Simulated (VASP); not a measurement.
# HfV2: accuracy against cost in the SCF solver and number of MPI ranks, part 2 of 3

A convergence test on HfV2: the SCF solver and number of MPI ranks. The series runs use LDA. The start is a cell from a database of measured crystal structures.

VASP 6.6.1; LDA, spin-polarised from a ferromagnetic start; plane waves and PAW (Hf_pv, V_sv).

Still holding for the runs below: The k-mesh is coarse for a metal.

So far. Step 3 (SCF solver: ALGO = Fast): Against the first of the series the energy stays within 0.01 meV an atom and the pressure within 0.01 GPa, after 17 cycles in 28 s. Step 4 (SCF solver: ALGO = VeryFast): Against the first of the series the energy stays within 0.01 meV an atom; the pressure moves by +0.01 GPa, after 23 cycles in 35 s.

**5. SCF solver: ALGO = All**

INCAR reads:

```
SYSTEM = HfV2
PREC = Accurate
ENCUT = 400
EDIFF = 1E-06
NELM = 100
ISMEAR = -1
SIGMA = 0.05
LREAL = .FALSE.
ALGO = All
GGA = CA
NBANDS = 52
ISPIN = 2
MAGMOM = 0 0 2 2 2 2
LASPH = .TRUE.
LMAXMIX = 4
LORBIT = 11
LWAVE = .FALSE.
LCHARG = .FALSE.
KPAR = 8
ISIF = 2
```

POSCAR reads:

```
HfV2
1.0
    0.0000000000      3.7060000000      3.7060000000
    3.7060000000      0.0000000000      3.7060000000
    3.7060000000      3.7060000000      0.0000000000
Hf V
2 4
Direct
    0.0000000000      0.0000000000      0.0000000000
    0.2500000000      0.2500000000      0.2500000000
    0.6250000000      0.6250000000      0.6250000000
    0.1250000000      0.6250000000      0.6250000000
    0.6250000000      0.6250000000      0.1250000000
    0.6250000000      0.1250000000      0.6250000000
```

KPOINTS reads:

```
Automatic mesh
0
Gamma
5 5 5
0 0 0
```

PAW data sets: Hf_pv and V_sv (PBE family, release 64).

Run with:

```bash
> mpirun -np 8 vasp_std
```

Output:

```text
[... set-up lines as in an earlier step ...]
 entering main loop
       N       E                     dE             d eps       ncg     rms           ort
DAV:   1     0.788976386852E+03    0.78898E+03   -0.37360E+04   520   0.131E+03
DAV:   2    -0.253011654758E+02   -0.81428E+03   -0.78785E+03   520   0.450E+02
DAV:   3    -0.652060535077E+02   -0.39905E+02   -0.37304E+02   520   0.102E+02
DAV:   4    -0.665488493069E+02   -0.13428E+01   -0.13173E+01   520   0.154E+01
DAV:   5    -0.665774221016E+02   -0.28573E-01   -0.28532E-01   520   0.229E+00
SDA:   6    -0.403046981377E+02    0.26273E+02   -0.28532E-01   520   0.178E+03   0.000E+00
 gam= 0.000 g(H,U,f)=  0.107E+03 0.640E+02 0.670E+01 ort(H,U,f) = 0.000E+00 0.000E+00 0.000E+00
 gam= 0.000 trial= 0.400  step=  0.1697 mean=  0.4000
CGA:   7    -0.579789461587E+02   -0.17674E+02   -0.15104E+02   520   0.941E+01   0.148E+02
 gam= 0.053 g(H,U,f)=  0.731E+01 0.162E+01 0.493E+00 ort(H,U,f) = 0.246E+01 0.984E+01 0.254E+01
 gam= 0.053 trial= 0.377  step=  0.2743 mean=  0.3770
[...]
gam= 0.644 trial= 0.433  step=  0.4117 mean=  0.4326
CGA:  30    -0.607788491693E+02   -0.43222E-05   -0.43224E-05   520   0.191E-04  -0.186E-08
 gam= 0.908 g(H,U,f)=  0.128E-04 0.425E-05 0.202E-05 ort(H,U,f) =-0.246E-05-0.217E-05 0.463E-05
 gam= 0.908 trial= 0.431  step=  0.4647 mean=  0.4305
CGA:  31    -0.607788536010E+02   -0.44316E-05   -0.44320E-05   520   0.821E-05  -0.193E-08
 gam= 0.431 g(H,U,f)=  0.703E-05 0.506E-06 0.680E-06 ort(H,U,f) =-0.332E-05-0.448E-06 0.377E-05
 gam= 0.431 trial= 0.434  step=  0.6156 mean=  0.4339
CGA:  32    -0.607788561277E+02   -0.25268E-05   -0.25278E-05   520   0.517E-05  -0.356E-08
 gam= 0.629 g(H,U,f)=  0.412E-05 0.726E-06 0.325E-06 ort(H,U,f) =-0.124E-05-0.783E-07 0.132E-05
 gam= 0.629 trial= 0.452  step=  0.3955 mean=  0.4521
CGA:  33    -0.607788571495E+02   -0.10218E-05   -0.10214E-05   520   0.410E-05   0.206E-08
 gam= 0.794 g(H,U,f)=  0.259E-05 0.123E-05 0.283E-06 ort(H,U,f) =-0.263E-06-0.397E-06 0.662E-06
 gam= 0.794 trial= 0.446  step=  0.4323 mean=  0.4464
CGA:  34    -0.607788580371E+02   -0.88760E-06   -0.88746E-06   520   0.149E-05  -0.515E-09
 gam= 0.362 g(H,U,f)=  0.137E-05 0.841E-07 0.364E-07 ort(H,U,f) =-0.453E-06 0.136E-06 0.317E-06
 gam= 0.362 trial= 0.445  step=  0.6228 mean=  0.4450
 final diagonalization occupied
   1 F= -.60778858E+02 E0= -.60726956E+02  d E =-.103803E+00  mag=    -0.0002
```

Wall time 47 s (8 MPI ranks of AMD EPYC 7R43, shared host); peak memory 1.9 GiB; 6.2 min of CPU time.

OUTCAR, selected parts (step 5):

```text
  Total      -10.1742167    -10.1742167    -10.1742167      0.0000000      0.0000000      0.0000000
  in kB     -160.1272795   -160.1272795   -160.1272795      0.0000000      0.0000000      0.0000000
  external PRESSURE =    -160.1272795 kB  Pullay stress =       0.0000000 kB

 POSITION                                       TOTAL-FORCE (eV/Angst)
 -----------------------------------------------------------------------------------
      0.00000      0.00000      0.00000        -0.000000     -0.000000     -0.000000
      1.85300      1.85300      1.85300         0.000000      0.000000      0.000000
      4.63250      4.63250      4.63250        -0.000000      0.000000     -0.000000
      4.63250      2.77950      2.77950        -0.000000      0.000000     -0.000000
      2.77950      2.77950      4.63250        -0.000000      0.000000     -0.000000
      2.77950      4.63250      2.77950        -0.000000      0.000000     -0.000000
 -----------------------------------------------------------------------------------
    total drift:                                0.000000      0.000000      0.000000

  FREE ENERGIE OF THE ION-ELECTRON SYSTEM (eV)
  ---------------------------------------------------
  free  energy   TOTEN  =       -60.7788580371 eV

  energy  without entropy=      -60.6750548956  energy(sigma->0) =      -60.72695647

 magnetization (x)
# of ion       s       p       d       tot
------------------------------------------
    1       -0.000  -0.000  -0.000  -0.000
    2       -0.000  -0.000  -0.000  -0.000
    3        0.000  -0.000   0.000   0.000
    4        0.000  -0.000   0.000   0.000
    5        0.000  -0.000   0.000   0.000
    6        0.000  -0.000   0.000   0.000
--------------------------------------------------
tot         -0.000  -0.000  -0.000  -0.000

[... 2 parts as in an earlier step ...]

[... 1 further part left out ...]
[key lines of the parts left out:]
E-fermi :   6.5292
```

Against the first of the series the energy stays within 0.01 meV an atom and the pressure within 0.01 GPa, after 34 cycles in 47 s.

**6. SCF solver: ALGO = Damped**

INCAR, as its differences from that of step 5:

```diff
@@ -8,3 +8,3 @@
 LREAL = .FALSE.
-ALGO = All
+ALGO = Damped
 GGA = CA
```

POSCAR is that of step 5.

KPOINTS is that of step 5.

Run with:

```bash
> mpirun -np 8 vasp_std
```

Output:

```text
[... set-up lines as in an earlier step ...]
 entering main loop
       N       E                     dE             d eps       ncg     rms           ort
DAV:   1     0.115405105012E+04    0.11541E+04   -0.34061E+04   520   0.131E+03
DAV:   2     0.136423457533E+03   -0.10176E+04   -0.10013E+04   520   0.522E+02
DAV:   3    -0.365547088195E+02   -0.17298E+03   -0.16441E+03   520   0.219E+02
DAV:   4    -0.611058809792E+02   -0.24551E+02   -0.23004E+02   520   0.781E+01
[...]
DMP:  52    -0.607788545139E+02   -0.13084E-05   -0.12324E-05   520   0.208E-05   0.261E-05
DMP:  53    -0.607788555229E+02   -0.10090E-05   -0.95406E-06   520   0.163E-05   0.197E-05
DMP:  54    -0.607788563034E+02   -0.78052E-06   -0.72677E-06   520   0.124E-05   0.152E-05
 final diagonalization occupied
   1 F= -.60778856E+02 E0= -.60726958E+02  d E =-.103796E+00  mag=     0.0114
```

The job ended after 53 s (8 MPI ranks; peak memory 1.9 GiB).

OUTCAR, selected parts (step 6):

```text
  Total      -10.1772131    -10.1772131    -10.1772131     -0.0000000      0.0000000      0.0000000
  in kB     -160.1744381   -160.1744381   -160.1744381     -0.0000000      0.0000000      0.0000000
  external PRESSURE =    -160.1744381 kB  Pullay stress =       0.0000000 kB

 POSITION                                       TOTAL-FORCE (eV/Angst)
 -----------------------------------------------------------------------------------
      0.00000      0.00000      0.00000        -0.000000     -0.000000     -0.000000
      1.85300      1.85300      1.85300         0.000000      0.000000      0.000000
      4.63250      4.63250      4.63250         0.000000      0.000000      0.000000
      4.63250      2.77950      2.77950         0.000000      0.000000      0.000000
      2.77950      2.77950      4.63250         0.000000      0.000000      0.000000
      2.77950      4.63250      2.77950         0.000000      0.000000      0.000000
 -----------------------------------------------------------------------------------
    total drift:                                0.000000      0.000000      0.000000

  FREE ENERGIE OF THE ION-ELECTRON SYSTEM (eV)
  ---------------------------------------------------
  free  energy   TOTEN  =       -60.7788563034 eV

  energy  without entropy=      -60.6750601691  energy(sigma->0) =      -60.72695824

 magnetization (x)
# of ion       s       p       d       tot
------------------------------------------
    1       -0.000   0.000   0.000   0.001
    2       -0.000   0.000   0.000   0.001
    3        0.000   0.000   0.002   0.002
    4        0.000   0.000   0.002   0.002
    5        0.000   0.000   0.002   0.002
    6        0.000   0.000   0.002   0.002
--------------------------------------------------
tot          0.000   0.002   0.007   0.008

[... 2 parts as in an earlier step ...]

[... 1 further part left out ...]
[key lines of the parts left out:]
E-fermi :   6.5291
```

Against the first of the series the energy stays within 0.01 meV an atom and the pressure within 0.01 GPa, after 54 cycles in 53 s.

**7. SCF solver: AMIX = 0.1, BMIX = 0.01**

INCAR, as its differences from that of step 6:

```diff
@@ -8,3 +8,3 @@
 LREAL = .FALSE.
-ALGO = Damped
+ALGO = Normal
 GGA = CA
@@ -20 +20,3 @@
 ISIF = 2
+AMIX = 0.1
+BMIX = 0.01
```

POSCAR is that of step 6.

KPOINTS is that of step 6.

Run with:

```bash
> mpirun -np 8 vasp_std
```

Output:

```text
[... set-up lines as in an earlier step ...]
 entering main loop
       N       E                     dE             d eps       ncg     rms          rms(c)
[... 5 cycles as in an earlier step ...]
DAV:   6    -0.634931536143E+02    0.30843E+01   -0.65840E+00  2608   0.121E+01    0.670E+01
DAV:   7    -0.616981682834E+02    0.17950E+01   -0.49977E+00  2256   0.119E+01    0.415E+01
DAV:   8    -0.607770897433E+02    0.92108E+00   -0.60312E+00  2372   0.104E+01    0.252E+01
DAV:   9    -0.611476912643E+02   -0.37060E+00   -0.19360E+00  2540   0.604E+00    0.122E+01
[...]
DAV:  18    -0.607788643452E+02    0.11032E-05   -0.38641E-05  2524   0.320E-02    0.391E-02
DAV:  19    -0.607788591607E+02    0.51845E-05   -0.90441E-06  2176   0.107E-02    0.232E-02
DAV:  20    -0.607788588247E+02    0.33597E-06   -0.41206E-06  1772   0.641E-03
   1 F= -.60778859E+02 E0= -.60726972E+02  d E =-.103773E+00  mag=     0.0010
```

Run time: 30 s. Hardware: 8 MPI ranks; peak memory 1.9 GiB.

OUTCAR, selected parts (step 7):

```text
  Total      -10.1634003    -10.1634003    -10.1634003      0.0000000      0.0000000     -0.0000000
  in kB     -159.9570448   -159.9570448   -159.9570448      0.0000000      0.0000000     -0.0000000
  external PRESSURE =    -159.9570448 kB  Pullay stress =       0.0000000 kB

 POSITION                                       TOTAL-FORCE (eV/Angst)
 -----------------------------------------------------------------------------------
      0.00000      0.00000      0.00000         0.000000      0.000000      0.000000
      1.85300      1.85300      1.85300        -0.000000     -0.000000     -0.000000
      4.63250      4.63250      4.63250         0.000000      0.000000      0.000000
      4.63250      2.77950      2.77950         0.000000      0.000000      0.000000
      2.77950      2.77950      4.63250         0.000000      0.000000      0.000000
      2.77950      4.63250      2.77950         0.000000      0.000000      0.000000
 -----------------------------------------------------------------------------------
    total drift:                                0.000000      0.000000      0.000000

  FREE ENERGIE OF THE ION-ELECTRON SYSTEM (eV)
  ---------------------------------------------------
  free  energy   TOTEN  =       -60.7788588247 eV

  energy  without entropy=      -60.6750856348  energy(sigma->0) =      -60.72697223

[... 3 parts as in an earlier step ...]

[... 1 further part left out ...]
[key lines of the parts left out:]
E-fermi :   6.5290
```

Against the first of the series the energy stays within 0.01 meV an atom; the pressure moves by +0.02 GPa, after 20 cycles in 30 s.

**8. SCF solver: AMIX = 0.8**

INCAR, as its differences from that of step 7:

```diff
@@ -20,3 +20,2 @@
 ISIF = 2
-AMIX = 0.1
-BMIX = 0.01
+AMIX = 0.8
```

POSCAR is that of step 7.

KPOINTS is that of step 7.

Run with:

```bash
> mpirun -np 8 vasp_std
```

Output:

```text
[... set-up lines as in an earlier step ...]
 entering main loop
       N       E                     dE             d eps       ncg     rms          rms(c)
[... 5 cycles as in an earlier step ...]
DAV:   6    -0.997325124963E+02   -0.33155E+02   -0.30128E+02  2396   0.817E+01    0.607E+01
DAV:   7    -0.908627296556E+02    0.88698E+01   -0.46878E+02  2916   0.969E+01    0.797E+01
DAV:   8    -0.643269966010E+02    0.26536E+02   -0.11967E+02  2620   0.391E+01    0.361E+01
DAV:   9    -0.613438089781E+02    0.29832E+01   -0.18612E+01  2636   0.209E+01    0.154E+01
[...]
DAV:  21    -0.607788524524E+02   -0.62118E-06   -0.27561E-05  2216   0.186E-02    0.432E-02
DAV:  22    -0.607788584490E+02   -0.59966E-05   -0.62193E-06  1900   0.107E-02    0.205E-02
DAV:  23    -0.607788587568E+02   -0.30781E-06   -0.95496E-07  1216   0.363E-03
   1 F= -.60778859E+02 E0= -.60726965E+02  d E =-.103788E+00  mag=    -0.0007
```

Run time: 33 s. Hardware: 8 MPI ranks; peak memory 1.9 GiB; 4.3 min of CPU time.

From OUTCAR (step 8):

```text
  Total      -10.1752461    -10.1752461    -10.1752461      0.0000000      0.0000000      0.0000000
  in kB     -160.1434804   -160.1434804   -160.1434804      0.0000000      0.0000000      0.0000000
  external PRESSURE =    -160.1434804 kB  Pullay stress =       0.0000000 kB

 POSITION                                       TOTAL-FORCE (eV/Angst)
 -----------------------------------------------------------------------------------
      0.00000      0.00000      0.00000         0.000000      0.000000      0.000000
      1.85300      1.85300      1.85300        -0.000000     -0.000000     -0.000000
      4.63250      4.63250      4.63250        -0.000000     -0.000000      0.000000
      4.63250      2.77950      2.77950        -0.000000     -0.000000      0.000000
      2.77950      2.77950      4.63250        -0.000000     -0.000000      0.000000
      2.77950      4.63250      2.77950        -0.000000     -0.000000      0.000000
 -----------------------------------------------------------------------------------
    total drift:                                0.000000      0.000000      0.000000

  FREE ENERGIE OF THE ION-ELECTRON SYSTEM (eV)
  ---------------------------------------------------
  free  energy   TOTEN  =       -60.7788587568 eV

  energy  without entropy=      -60.6750706958  energy(sigma->0) =      -60.72696473

 magnetization (x)
# of ion       s       p       d       tot
------------------------------------------
    1       -0.000  -0.000  -0.000  -0.000
    2       -0.000  -0.000  -0.000  -0.000
    3       -0.000  -0.000  -0.000  -0.000
    4       -0.000  -0.000  -0.000  -0.000
    5       -0.000  -0.000  -0.000  -0.000
    6       -0.000  -0.000  -0.000  -0.000
--------------------------------------------------
tot         -0.000  -0.000  -0.001  -0.001

[... 2 parts as in an earlier step ...]

[... 1 further part left out ...]
[key lines of the parts left out:]
E-fermi :   6.5291
```

Against the first of the series the energy stays within 0.01 meV an atom and the pressure within 0.01 GPa, after 23 cycles in 33 s.

**9. SCF solver: IMIX = 1, AMIX = 0.2**

INCAR, as its differences from that of step 8:

```diff
@@ -20,2 +20,3 @@
 ISIF = 2
-AMIX = 0.8
+IMIX = 1
+AMIX = 0.2
```

POSCAR is that of step 8.

KPOINTS is that of step 8.

Run with:

```bash
> mpirun -np 8 vasp_std
```

Output:

```text
[... set-up lines as in an earlier step ...]
 entering main loop
       N       E                     dE             d eps       ncg     rms          rms(c)
[... 5 cycles as in an earlier step ...]
DAV:   6    -0.627299314859E+02    0.38475E+01   -0.18899E+01  2568   0.209E+01    0.472E+01
DAV:   7    -0.616016266039E+02    0.11283E+01   -0.19575E+00  2552   0.470E+00    0.420E+01
DAV:   8    -0.611123573642E+02    0.48927E+00   -0.88121E-01  2256   0.482E+00    0.324E+01
DAV:   9    -0.609169574040E+02    0.19540E+00   -0.22709E-01  2468   0.166E+00    0.268E+01
[...]
DAV:  30    -0.607788616112E+02    0.17345E-05   -0.71079E-07  1204   0.436E-03    0.199E-01
DAV:  31    -0.607788605381E+02    0.10732E-05   -0.48740E-07  1160   0.369E-03    0.158E-01
DAV:  32    -0.607788598789E+02    0.65921E-06   -0.34968E-07  1124   0.313E-03
   1 F= -.60778860E+02 E0= -.60726958E+02  d E =-.103804E+00  mag=     0.0030
```

It took 44 s on 8 MPI ranks; peak memory 1.4 GiB.

From OUTCAR (step 9):

```text
  Total      -10.1501998    -10.1501998    -10.1501998     -0.0000000      0.0000000      0.0000000
  in kB     -159.7492887   -159.7492887   -159.7492887     -0.0000000      0.0000000      0.0000000
  external PRESSURE =    -159.7492887 kB  Pullay stress =       0.0000000 kB

 POSITION                                       TOTAL-FORCE (eV/Angst)
 -----------------------------------------------------------------------------------
      0.00000      0.00000      0.00000         0.000000     -0.000000      0.000000
      1.85300      1.85300      1.85300        -0.000000      0.000000     -0.000000
      4.63250      4.63250      4.63250         0.000000      0.000000      0.000000
      4.63250      2.77950      2.77950         0.000000      0.000000      0.000000
      2.77950      2.77950      4.63250         0.000000      0.000000      0.000000
      2.77950      4.63250      2.77950         0.000000      0.000000      0.000000
 -----------------------------------------------------------------------------------
    total drift:                                0.000000      0.000000      0.000000

  FREE ENERGIE OF THE ION-ELECTRON SYSTEM (eV)
  ---------------------------------------------------
  free  energy   TOTEN  =       -60.7788598789 eV

  energy  without entropy=      -60.6750555202  energy(sigma->0) =      -60.72695770

 magnetization (x)
# of ion       s       p       d       tot
------------------------------------------
    1       -0.000   0.000  -0.000  -0.000
    2       -0.000   0.000  -0.000  -0.000
    3        0.000   0.000   0.001   0.001
    4        0.000   0.000   0.001   0.001
    5        0.000   0.000   0.001   0.001
    6        0.000   0.000   0.001   0.001
--------------------------------------------------
tot          0.000   0.000   0.002   0.002

[... 2 parts as in an earlier step ...]

[... 1 further part left out ...]
[key lines of the parts left out:]
E-fermi :   6.5292
```

Against the first of the series the energy stays within 0.01 meV an atom; the pressure moves by +0.04 GPa, after 32 cycles in 44 s.

**10. The SCF solver series as a table**

This step: convergence of LDA results with the solver; plane waves and PAW (VASP 6.6.1).

Derived from the runs above.

Differences are taken from the run with ALGO = Normal. Results of the series, by row:

| setting | status | energy less the reference (meV/atom) | pressure (GPa) | moment (μB) | SCF cycles | wall time (s) |
| --- | --- | --- | --- | --- | --- | --- |
| ALGO = Normal | converged | 0 | -16.01 | -6.00e-4 | 16 | 25 |
| ALGO = Fast | converged | -1.75e-4 | -16.02 | 5.00e-4 | 17 | 28 |
| ALGO = VeryFast | converged | -2.43e-4 | -16.01 | 0.0011 | 23 | 35 |
| ALGO = All | converged | 7.63e-4 | -16.01 | -2.00e-4 | 34 | 47 |
| ALGO = Damped | converged | 4.68e-4 | -16.02 | 0.0114 | 54 | 53 |
| AMIX = 0.1, BMIX = 0.01 | converged | -0.001863 | -16 | 0.001 | 20 | 30 |
| AMIX = 0.8 | converged | -6.13e-4 | -16.01 | -7.00e-4 | 23 | 33 |
| IMIX = 1, AMIX = 0.2 | converged | 5.58e-4 | -15.97 | 0.003 | 32 | 44 |

(Part 2 of 3 ends here.)

[Lines on the potential files, build, host, timing and source positions are cut from VASP's logs without a mark.]

[Logs are printed without paths, hosts, clocks, repeated set-up lines and the standing remarks that a program may print on its own settings, such as how far it seeks lower states.]

[Hosts, paths, dates, database ids (printed as entryN), source tags and the programs' standing remarks are cut or masked in the printed files.]

[A measured line is paired with the nearest computed mode of its activity, which favours agreement.]

[In band tables of VASP the shares of atoms and orbitals are scaled to a sum of 1 inside the atoms' spheres.]
